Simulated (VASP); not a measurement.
# Sound and unsound inputs on ZrC, part 3 of 3

Which changes to a sound input spoil a run on ZrC, which are harmless, and which give a warning? All runs use r2SCAN. Left out of this account: 1 further run (self-consistent run: its dispersion library returned no energy). The start is a cell from a database of measured crystal structures.

VASP 6.6.1; r2SCAN; plane waves and PAW (Zr_sv, C).

So far. Step 2 (Reference run): The pressure is 1.90 GPa and the largest force 0.000 eV/Å, so the cell is not at a minimum at these settings. Step 7 (Total energy, forces and stress (r2SCAN), changed …): Against the reference run the energy at zero smearing moves by +0.71 meV an atom and the pressure by +0.03 GPa.

### 8. Relaxing cell and atoms (r2SCAN)

Properties are meant for the cell that this level of theory prefers, so cell and atoms are relaxed first (ISIF = 3) until forces and stress are small; EDIFFG sets the threshold.

Input file INCAR:

```
SYSTEM = ZrC
PREC = Accurate
ENCUT = 520
EDIFF = 1E-06
NELM = 100
ISMEAR = -1
SIGMA = 0.05
LREAL = .FALSE.
ALGO = Normal
METAGGA = R2SCAN
LASPH = .TRUE.
NBANDS = 14
LORBIT = 11
LWAVE = .FALSE.
LCHARG = .FALSE.
KPAR = 2
IBRION = 2
NSW = 60
ISIF = 3
EDIFFG = -0.01
```

Input file POSCAR:

```
ZrC
1.0
    0.0000000000      2.3502110000      2.3502110000
    2.3502110000      0.0000000000      2.3502110000
    2.3502110000      2.3502110000      0.0000000000
Zr C
1 1
Direct
    0.5000000000      0.5000000000      0.5000000000
    0.0000000000      0.0000000000      0.0000000000
```

Input file KPOINTS:

```
Automatic mesh
0
Gamma
10 10 10
0 0 0
```

Potentials, in the order of the species: Zr_sv and C (PBE family, release 64).

Command:

```sh
$ mpirun -np 2 vasp_std
```

Output:

```text
[... set-up lines as in an earlier step ...]
 entering main loop
       N       E                     dE             d eps       ncg     rms          rms(c)
[... 14 cycles as in an earlier step ...]
   1 F= -.34722294E+02 E0= -.34721220E+02  d E =-.347223E+02
 curvature:   0.00 expect dE= 0.000E+00 dE for cont linesearch  0.000E+00
 trial: gam= 0.00000 g(F)=  0.241E-58 g(S)=  0.685E-02 ort = 0.000E+00 (trialstep = 0.100E+01)
 search vector abs. value=  0.685E-02
 bond charge predicted
       N       E                     dE             d eps       ncg     rms          rms(c)
DAV:   1    -0.347561909102E+02   -0.33897E-01   -0.14957E+00  1436   0.130E+01    0.247E+00
DAV:   2    -0.347262463934E+02    0.29945E-01   -0.10140E-01  1562   0.361E+00    0.765E-01
DAV:   3    -0.347187218236E+02    0.75246E-02   -0.31627E-02  1980   0.143E+00    0.240E-01
DAV:   4    -0.347193703087E+02   -0.64849E-03   -0.85059E-04  1954   0.239E-01    0.141E-01
DAV:   5    -0.347198442548E+02   -0.47395E-03   -0.87256E-04  1966   0.160E-01    0.656E-02
DAV:   6    -0.347199089409E+02   -0.64686E-04   -0.75517E-05  2146   0.572E-02    0.179E-02
DAV:   7    -0.347199098300E+02   -0.88910E-06   -0.45677E-06  1490   0.228E-02
   2 F= -.34719910E+02 E0= -.34718855E+02  d E =0.238437E-02
 trial-energy change:    0.002384  1 .order    0.002332   -0.006849    0.011513
 step:   0.3690(harm=  0.3730)  dis= 0.00000  next Energy=   -34.723555 (dE=-0.126E-02)
 bond charge predicted
       N       E                     dE             d eps       ncg     rms          rms(c)
DAV:   1    -0.347384161493E+02   -0.18507E-01   -0.59826E-01  1442   0.818E+00    0.159E+00
DAV:   2    -0.347259104258E+02    0.12506E-01   -0.37423E-02  1508   0.222E+00    0.478E-01
DAV:   3    -0.347230106463E+02    0.28998E-02   -0.13275E-02  1946   0.937E-01    0.176E-01
DAV:   4    -0.347233048959E+02   -0.29425E-03   -0.29327E-04  1732   0.154E-01    0.827E-02
DAV:   5    -0.347234732895E+02   -0.16839E-03   -0.28521E-04  2084   0.100E-01    0.616E-02
DAV:   6    -0.347235475415E+02   -0.74252E-04   -0.70519E-05  2154   0.484E-02    0.113E-02
DAV:   7    -0.347235472253E+02    0.31621E-06   -0.12736E-06  1096   0.125E-02
   3 F= -.34723547E+02 E0= -.34722478E+02  d E =-.125302E-02
 curvature:  -0.19 expect dE=-0.437E-08 dE for cont linesearch -0.437E-08
 trial: gam= 0.00000 g(F)=  0.324E-59 g(S)=  0.234E-07 ort =-0.127E-04 (trialstep = 0.874E+00)
 search vector abs. value=  0.235E-07
 reached required accuracy - stopping structural energy minimisation
```

It took 1.8 min on 2 MPI ranks of AMD EPYC 7R43, shared host; peak memory 0.28 GiB; 3.5 min of CPU time.

From OUTCAR (step 8):

```text
   NELECT =      16.0000    total number of electrons

 E-fermi :   9.5727

 k-point     1 :       0.0000    0.0000    0.0000
  band No.  band energies     occupation
      1     -40.3043      2.00000
      2     -17.3114      2.00000
      3     -17.3114      2.00000
      4     -17.3114      2.00000
      5      -2.4529      2.00000
      6      10.4778      0.00000
      7      10.4778      0.00000
      8      10.4778      0.00000
      9      10.8648      0.00000
     10      10.8648      0.00000
    ...

  Total       -0.0005691     -0.0005691     -0.0005691      0.0000000      0.0000000     -0.0000000
  in kB       -0.0348311     -0.0348311     -0.0348311      0.0000000      0.0000000     -0.0000000
  external PRESSURE =      -0.0348311 kB  Pullay stress =       0.0000000 kB

 POSITION                                       TOTAL-FORCE (eV/Angst)
 -----------------------------------------------------------------------------------
      2.35665      2.35665      2.35665        -0.000000      0.000000     -0.000000
      0.00000      0.00000      0.00000         0.000000     -0.000000      0.000000
 -----------------------------------------------------------------------------------
    total drift:                                0.000000      0.000000      0.000000

  FREE ENERGIE OF THE ION-ELECTRON SYSTEM (eV)
  ---------------------------------------------------
  free  energy   TOTEN  =       -34.7235472253 eV

  energy  without entropy=      -34.7214080777  energy(sigma->0) =      -34.72247765

[... 8 parts as in an earlier step ...]

[... 10 further parts left out ...]
```

The run keeps the 48 symmetry operations of its start, so it cannot find a distortion of lower symmetry.

The steps of the relaxation:

| step | energy less that of the first step (eV) | largest force (eV/Å) | pressure (GPa) | volume (Å³) |
| --- | --- | --- | --- | --- |
| 1 | 0.0000 | 0.0000 | 1.90 | 25.96 |
| 2 | 0.0024 | 0.0000 | -3.12 | 26.55 |
| 3 | -0.0013 | 0.0000 | 0.00 | 26.18 |

| conventional cell, symmetrised | before | after | change |
| --- | --- | --- | --- |
| a (Å) | 4.700 | 4.713 | +0.3 % |
| b (Å) | 4.700 | 4.713 | +0.3 % |
| c (Å) | 4.700 | 4.713 | +0.3 % |
| volume (Å³/atom) | 12.98 | 13.09 | +0.8 % |

Final coordinates:

```cif
data_structure
_symmetry_space_group_name_H-M 'P 1'
_symmetry_Int_Tables_number 1
_cell_length_a 3.3328
_cell_length_b 3.3328
_cell_length_c 3.3328
_cell_angle_alpha 60.000
_cell_angle_beta 60.000
_cell_angle_gamma 60.000
_cell_volume 26.18
loop_
_atom_site_label
_atom_site_type_symbol
_atom_site_fract_x
_atom_site_fract_y
_atom_site_fract_z
_atom_site_occupancy
Zr1 Zr 0.50000 0.50000 0.50000 1
C2 C 0.00000 0.00000 0.00000 1
```

This step gave:

* free energy (TOTEN): -34.72 eV
* Fermi energy: 9.573 eV
* pressure: -0.003483 GPa
* SCF cycles over all ionic steps: 28

It ends with forces that vanish by symmetry and a pressure of 0.00 GPa.

### 9. The runs together

```
                         changed           job      ended  energy (meV/atom)  pressure (GPa)  volume (%)
          k = 3×3×3, NBANDS = 20  single point  converged            +114.46           +0.17           -
ISYM = 3, k = 2×2×2, ENCUT = 600  single point    crashed                  -               -           -
                     ENCUT = 300    relaxation  converged                  -               -        -2.4
         POTIM = 5.0, IBRION = 3    relaxation    crashed                  -               -           -
        SIGMA = 0.2, LMAXMIX = 4  single point  converged              +0.71           +0.03           -
```

### 10. Results

```
k = 3×3×3, NBANDS = 20 (single point)           : converged, +114.46 meV/atom
ISYM = 3, k = 2×2×2, ENCUT = 600 (single point) : crashed
ENCUT = 300 (relaxation)                        : converged, volume -2.4 %
POTIM = 5.0, IBRION = 3 (relaxation)            : crashed
SIGMA = 0.2, LMAXMIX = 4 (single point)         : converged, +0.71 meV/atom
```

What this shows: Changes that show themselves, by a stop, a warning or no convergence: ISYM = 3, k = 2×2×2, ENCUT = 600; POTIM = 5.0, IBRION = 3 (where several settings stand together, the step names the one at fault, if it is known). Changes that converge quietly and move the result by over 10 meV an atom or 1 % in volume: k = 3×3×3, NBANDS = 20; ENCUT = 300. Changes with no effect beyond 1 meV an atom and 0.1 GPa here: SIGMA = 0.2, LMAXMIX = 4. Differences of single points are from the reference run, and of volumes from the sound relaxation.

[Lines on the potential files, build, host, timing and source positions are cut from VASP's logs without a mark.]

[Logs are printed without paths, hosts, clocks, repeated set-up lines and the standing remarks that a program may print on its own settings, such as how far it seeks lower states.]

[Hosts, paths, dates, database ids (printed as entryN), source tags and the programs' standing remarks are cut or masked in the printed files.]

[A measured line is paired with the nearest computed mode of its activity, which favours agreement.]

[In band tables of VASP the shares of atoms and orbitals are scaled to a sum of 1 inside the atoms' spheres.]
